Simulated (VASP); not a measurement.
# EuIn (P4/mmm) in VASP: single point with LDA

Aim: the single point of EuIn with LDA.

Program: VASP 6.6.1. These are calculated values, not measurements. Logs are shortened: lines on timing, memory, paths and dates and some standing lists are left out, and cuts for length are marked.

### Step 1. The cell of the first run

Symmetry: P4/mmm, No. 123, tetragonal system. The conventional cell has a = 3.795 Å, b = 3.795 Å, c = 4.301 Å, α = 90.00°, β = 90.00°, γ = 90.00°. Eu (site symmetry 4/mmm) has 8 In at 3.44 Å and 6 Eu at 3.79 to 4.30 Å within 4.5 Å. Within 4.5 Å of In (site symmetry 4/mmm) lie 8 Eu at 3.44 Å and 6 In at 3.79 to 4.30 Å.

### Step 2. Single point, LDA, collinear spin, ferromagnetic start

INCAR

```
PREC = Accurate
ENCUT = 520
EDIFF = 1E-6
ISMEAR = -1
SIGMA = 0.05
LREAL = False
LASPH = True
NELM = 150
ALGO = Normal
ISIF = 2
LWAVE = False
LCHARG = False
ISPIN = 2
MAGMOM = 7 0
LORBIT = 11
LMAXMIX = 6
GGA = CA
NBANDS = 26
```

KPOINTS

```
regular mesh
0
Gamma
  9 9 8
```

POSCAR

```
EuIn
1.0
    3.7945640000      0.0000000000      0.0000000000
    0.0000000000      3.7945640000      0.0000000000
    0.0000000000      0.0000000000      4.3007420000
Eu In
1 1
Direct
    0.0000000000      0.0000000000      0.0000000000
    0.5000000000      0.5000000000      0.5000000000
```

Potentials or basis: VASP PAW PBE potentials, release 64 (Eu, In_d).

The run is started by

```console
$ cat potpaw_PBE.64/Eu/POTCAR potpaw_PBE.64/In_d/POTCAR > POTCAR
$ mpirun -np 1 vasp_std > vasp.out
```

OUTCAR:

```text
PREC = Accurate
   ENCUT = 520
   EDIFF = 1E-6
   ISMEAR = -1
   LREAL = False
   LASPH = True
   NELM = 150
   ISIF = 2
   ISPIN = 2
   LORBIT = 11
   GGA = CA

 ion  position               nearest neighbor table
   1  0.000  0.000  0.000-   2 3.44   2 3.44   2 3.44   2 3.44   2 3.44   2 3.44   2 3.44   2 3.44

   2  0.500  0.500  0.500-   1 3.44   1 3.44   1 3.44   1 3.44   1 3.44   1 3.44   1 3.44   1 3.44

  LATTYP: Found a simple tetragonal cell.
 ALAT       =     3.7945640000
 C/A-ratio  =     1.1333955627

  Lattice vectors:

 A1 = (   3.7945640000,   0.0000000000,   0.0000000000)
 A2 = (   0.0000000000,   3.7945640000,   0.0000000000)
 A3 = (   0.0000000000,   0.0000000000,   4.3007420000)

Analysis of symmetry for initial positions (statically):
=====================================================================
 Subroutine PRICEL returns:
 Original cell was already a primitive cell.

 Routine SETGRP: Setting up the symmetry group for a
 simple tetragonal supercell.

 Subroutine GETGRP returns: Found 16 space group operations
 (whereof 16 operations were pure point group operations)
 out of a pool of 16 trial point group operations.

The static configuration has the point symmetry D_4h.

Analysis of symmetry for dynamics (positions and initial velocities):
=====================================================================
 Subroutine PRICEL returns:
 Original cell was already a primitive cell.

 Routine SETGRP: Setting up the symmetry group for a
 simple tetragonal supercell.

 Subroutine GETGRP returns: Found 16 space group operations
 (whereof 16 operations were pure point group operations)
 out of a pool of 16 trial point group operations.

The dynamic configuration has the point symmetry D_4h.

Analysis of structural, dynamic, and magnetic symmetry:
=====================================================================
 Subroutine PRICEL returns:
 Original cell was already a primitive cell.

 Routine SETGRP: Setting up the symmetry group for a
 simple tetragonal supercell.

 Subroutine GETGRP returns: Found 16 space group operations
 (whereof 16 operations were pure point group operations)
 out of a pool of 16 trial point group operations.

The overall configuration has the point symmetry D_4h.

 Subroutine INISYM returns: Found 16 space group operations
 (whereof 16 operations are pure point group operations),
 and found     1 'primitive' translations

----------------------------------------------------------------------------------------

                                     Primitive cell

  volume of cell :      61.9252

  direct lattice vectors                    reciprocal lattice vectors
     3.794564000  0.000000000  0.000000000     0.263534888  0.000000000  0.000000000
     0.000000000  3.794564000  0.000000000     0.000000000  0.263534888  0.000000000
     0.000000000  0.000000000  4.300742000     0.000000000  0.000000000  0.232518017

  length of vectors
     3.794564000  3.794564000  4.300742000     0.263534888  0.263534888  0.232518017

  position of ions in fractional coordinates (direct lattice)
     0.000000000  0.000000000  0.000000000
     0.500000000  0.500000000  0.500000000

  ion indices of the primitive-cell ions
   primitive index   ion index
                 1           1
                 2           2

----------------------------------------------------------------------------------------

 KPOINTS: regular mesh

Automatic generation of k-mesh.
 Grid dimensions read from file:
 generate k-points for:    9    9    8

 Generating k-lattice:

  Cartesian coordinates                     Fractional coordinates (reciprocal lattice)
     0.029281654  0.000000000  0.000000000     0.111111111  0.000000000  0.000000000
     0.000000000  0.029281654  0.000000000     0.000000000  0.111111111  0.000000000
     0.000000000  0.000000000  0.029064752     0.000000000  0.000000000  0.125000000

  Length of vectors
     0.029281654  0.029281654  0.029064752

  Shift w.r.t. Gamma in fractional coordinates (k-lattice)
     0.000000000  0.000000000  0.000000000

 Subroutine IBZKPT returns following result:
 ===========================================

 Found     75 irreducible k-points:

 Following reciprocal coordinates:
            Coordinates               Weight
  0.000000  0.000000  0.000000      1.000000
  0.111111  0.000000  0.000000      4.000000
  0.222222  0.000000  0.000000      4.000000
  0.333333  0.000000  0.000000      4.000000
  0.444444  0.000000  0.000000      4.000000
  0.111111  0.111111  0.000000      4.000000
[... 16 lines left out ...]
  0.333333  0.111111  0.125000     16.000000
  0.444444  0.111111  0.125000     16.000000
 [... further k-points ...]
   k-points           NKPTS =     75   k-points in BZ     NKDIM =     75   number of bands    NBANDS=     26
   number of dos      NEDOS =    301   number of ions     NIONS =      2
   total plane-waves  NPLWV =  25088
   dimension x,y,z NGX =    28 NGY =   28 NGZ =   32
   dimension x,y,z NGXF=    56 NGYF=   56 NGZF=   64
   ions per type =               1   1
   NGX,Y,Z   is equivalent  to a cutoff of  12.27, 12.27, 12.37 a.u.
   NGXF,Y,Z  is equivalent  to a cutoff of  24.53, 24.53, 24.74 a.u.
 SYSTEM =  unknown system
   PREC   = accura    normal or accurate (medium, high low for compatibility)
   ISTART =      0    job   : 0-new  1-cont  2-samecut
   ICHARG =      2    charge: 1-file 2-atom 10-const
   ISPIN  =      2    spin polarized calculation?
   LNONCOLLINEAR =      F non collinear calculations
   LSORBIT =      F    spin-orbit coupling
   LASPH  =      T    aspherical Exc in radial PAW
   ENCUT  =  520.0 eV  38.22 Ry    6.18 a.u.   7.06  7.06  8.00*2*pi/ulx,y,z
   NELM   =    150;   NELMIN=  2; NELMDL= -5     # of ELM steps
   EDIFF  = 0.1E-05   stopping-criterion for ELM
   LREAL  =      F    real-space projection
   EDIFFG = 0.1E-04   stopping-criterion for IOM
   NSW    =      0    number of steps for IOM
   IBRION =     -1    ionic relax: 0-MD 1-quasi-New 2-CG
   NFREE  =      0    steps in history (QN), initial steepest desc. (CG)
   ISIF   =      2    stress and relaxation
   ISYM   =      2    0-nonsym 1-usesym 2-fastsym
   POTIM  = 0.5000    time-step for ionic-motion
   TEBEG  =    0.0;   TEEND  =   0.0 temperature during run
   PSTRESS=    0.0 pullay stress
   NELECT =      30.0000    total number of electrons
   NUPDOWN=      -1.0000    fix difference up-down
   EMIN   =  10.00;   EMAX   =-10.00  energy-range for DOS
   EFERMI =   0.00;   METHOD = LEGACY
   ISMEAR =    -1;   SIGMA  =   0.05  broadening in eV -4-tet -1-fermi 0-gaus
   EFERMI_NEDOS =   21; number of points for ismear=-14 and -15
   IALGO  =     38    algorithm
   IMIX   =      4    mixing-type and parameters
     AMIX     =   0.40;   BMIX     =  1.00
     AMIX_MAG =   1.60;   BMIX_MAG =  1.00
  volume/ion in A,a.u.               =      30.96       208.95
  Fermi-wavevector in a.u.,A,eV,Ry     =   1.285759  2.429732 22.492823  1.653176
  Thomas-Fermi vector in A             =   2.417874
   LORBIT       =     11    0 simple, 1 ext, 2 COOP (PROOUT), +10 PAW based schemes
   GGA     = CA    functional components
   LHFCALC =     F    Hartree Fock is set to
   AEXX    =    0.0000 exact exchange contribution
   IVDW    =     0    specifies the selected vdW correction
   LEPSILON=     F    determine dielectric tensor
   LRPA    =     F    only Hartree local field effects (RPA)
 spin polarized calculation
  energy-cutoff  :      520.00
  volume of cell :       61.93
 maximum number of plane-waves:      1684
   NGX = 15   NGY = 15   NGZ = 15

 number of electron      29.9999993 magnetization       7.0391126

 Free energy of the ion-electron system (eV)
  ---------------------------------------------------
  ext. energy  EPLUGINS =         0.00000000
  ---------------------------------------------------
  free energy    TOTEN  =       -15.65235174 eV

  energy without entropy =      -15.63007767  energy(sigma->0) =      -15.64121470

 E-fermi :   4.2621     XC(G=0): -10.1077

 val. band max:        4.2615392788   @ k =   0.3333   0.3333   0.0000
 cond. band min:       4.2639028256   @ k =   0.2222   0.1111   0.2500
 fundamental gap:      0.0023635468
 Fermi energy:         4.2621087932

 spin component 1

 k-point     1 :       0.0000    0.0000    0.0000
  band No.  band energies     occupation
      1     -36.9116      1.00000
      2     -15.7870      1.00000
      3     -15.6844      1.00000
      4     -15.6844      1.00000
      5      -9.8889      1.00000
      6      -9.8404      1.00000
[... 18 lines left out ...]
     25       8.8421      0.00000
     26       9.7246      0.00000

 k-point     2 :       0.1111    0.0000    0.0000
  band No.  band energies     occupation
      1     -36.9096      1.00000
      2     -15.7836      1.00000
      3     -15.7257      1.00000
      4     -15.6813      1.00000
      5      -9.8793      1.00000
      6      -9.8349      1.00000
[... 18 lines left out ...]
     25       9.3918      0.00000
     26      10.5482      0.00000

 k-point     3 :       0.2222    0.0000    0.0000
  band No.  band energies     occupation
      1     -36.9047      1.00000
      2     -15.8284      1.00000
      3     -15.7750      1.00000
      4     -15.6734      1.00000
      5      -9.8628      1.00000
      6      -9.8153      1.00000
[... 572 lines left out ...]
 k-point    23 :       0.3333    0.1111    0.1250
  band No.  band energies     occupation
      1     -36.8968      1.00000
      2     -15.9339      1.00000
      3     -15.7753      1.00000
      4     -15.7015      1.00000
      5      -9.8380      1.00000
      6      -9.8292      1.00000
[... 18 lines left out ...]
     25      10.7944      0.00000
     26      12.0860      0.00000

 k-point    24 :       0.4444    0.1111    0.1250
  band No.  band energies     occupation
      1     -36.8931      1.00000
      2     -16.0050      1.00000
      3     -15.7679      1.00000
      4     -15.6948      1.00000
      5      -9.8362      1.00000
      6      -9.8344      1.00000
[... 18 lines left out ...]
     25      11.2056      0.00000
     26      11.4112      0.00000

 [... further k-points ...]

 spin component 2

 k-point     1 :       0.0000    0.0000    0.0000
  band No.  band energies     occupation
      1     -34.1231      1.00000
      2     -13.7072      1.00000
      3     -13.5760      1.00000
      4     -13.5760      1.00000
      5      -9.8843      1.00000
      6      -9.8335      1.00000
[... 18 lines left out ...]
     25       9.8786      0.00000
     26      10.2057      0.00000

 k-point     2 :       0.1111    0.0000    0.0000
  band No.  band energies     occupation
      1     -34.1206      1.00000
      2     -13.7035      1.00000
      3     -13.6294      1.00000
      4     -13.5724      1.00000
      5      -9.8745      1.00000
      6      -9.8277      1.00000
[... 18 lines left out ...]
     25      10.2987      0.00000
     26      11.0457      0.00000

 k-point     3 :       0.2222    0.0000    0.0000
  band No.  band energies     occupation
      1     -34.1143      1.00000
      2     -13.7610      1.00000
      3     -13.6942      1.00000
      4     -13.5632      1.00000
      5      -9.8577      1.00000
      6      -9.8051      1.00000
[... 572 lines left out ...]
 k-point    23 :       0.3333    0.1111    0.1250
  band No.  band energies     occupation
      1     -34.1041      1.00000
      2     -13.8937      1.00000
      3     -13.6966      1.00000
      4     -13.5993      1.00000
      5      -9.8329      1.00000
      6      -9.8182      1.00000
[... 18 lines left out ...]
     25      11.5124      0.00000
     26      12.6694      0.00000

 k-point    24 :       0.4444    0.1111    0.1250
  band No.  band energies     occupation
      1     -34.0994      1.00000
      2     -13.9827      1.00000
      3     -13.6878      1.00000
      4     -13.5908      1.00000
      5      -9.8292      1.00000
      6      -9.8244      1.00000
[... 18 lines left out ...]
     25      11.8635      0.00000
     26      12.1475      0.00000

 [... further k-points ...]

------------------------ aborting loop because EDIFF is reached ----------------------------------------

  FORCE on cell =-STRESS in cart. coord.  units (eV):
  Direction    XX          YY          ZZ          XY          YZ          ZX
  --------------------------------------------------------------------------------------
  -------------------------------------------------------------------------------------
  Total       -1.5334326     -1.5334326     -2.0521436      0.0000000      0.0000000     -0.0000000
  in kB      -39.6741952    -39.6741952    -53.0947009      0.0000000      0.0000000     -0.0000000
  external PRESSURE =     -44.1476971 kB  Pullay stress =       0.0000000 kB

 VOLUME and BASIS-vectors are now :
 -----------------------------------------------------------------------------
  energy-cutoff  :      520.00
  volume of cell :       61.93
      direct lattice vectors                 reciprocal lattice vectors
     3.794564000  0.000000000  0.000000000     0.263534888  0.000000000  0.000000000
     0.000000000  3.794564000  0.000000000     0.000000000  0.263534888  0.000000000
     0.000000000  0.000000000  4.300742000     0.000000000  0.000000000  0.232518017

 POSITION                                       TOTAL-FORCE (eV/Angst)
 -----------------------------------------------------------------------------------
      0.00000      0.00000      0.00000         0.000000      0.000000      0.000000
      1.89728      1.89728      2.15037         0.000000      0.000000      0.000000
 -----------------------------------------------------------------------------------
    total drift:                                0.000000      0.000000      0.000000

  FREE ENERGIE OF THE ION-ELECTRON SYSTEM (eV)
  ---------------------------------------------------
  free  energy   TOTEN  =       -15.6523517355 eV

  energy  without entropy=      -15.6300776733  energy(sigma->0) =      -15.64121470

 total charge

# of ion       s       p       d       f       tot
--------------------------------------------------
    1        2.048   5.677   0.332   6.613  14.670
    2        0.956   0.645   9.824   0.000  11.425
--------------------------------------------------
tot          3.005   6.322  10.156   6.613  26.095

 magnetization (x)

# of ion       s       p       d       f       tot
--------------------------------------------------
    1       -0.003  -0.081   0.085   6.596   6.597
    2       -0.013   0.025   0.004   0.000   0.017
--------------------------------------------------
tot         -0.016  -0.056   0.089   6.596   6.613
```

It took 4 min on 1 thread of Intel Xeon Platinum 8375C at 2.90GHz (Ice Lake), shared host; peak memory 0.32 GiB.

What came out:

| Item | Value |
| --- | --- |
| Free energy | -15.6524 eV |
| Pressure | -4.4 GPa |
| Net moment | 7.04 μB per cell |
| Site moments | Eu +6.60; In +0.02 μB |
| Valence electrons inside the program's atomic spheres | Eu 14.67; In 11.43 |

Caveat: the cell stands under tension; the PAW data sets were made with another functional, which shifts forces and pressure a little; spin-orbit coupling is left out, which moves the levels of the heavy elements; semilocal functionals describe open f shells poorly, which spoils levels, moments and volumes.
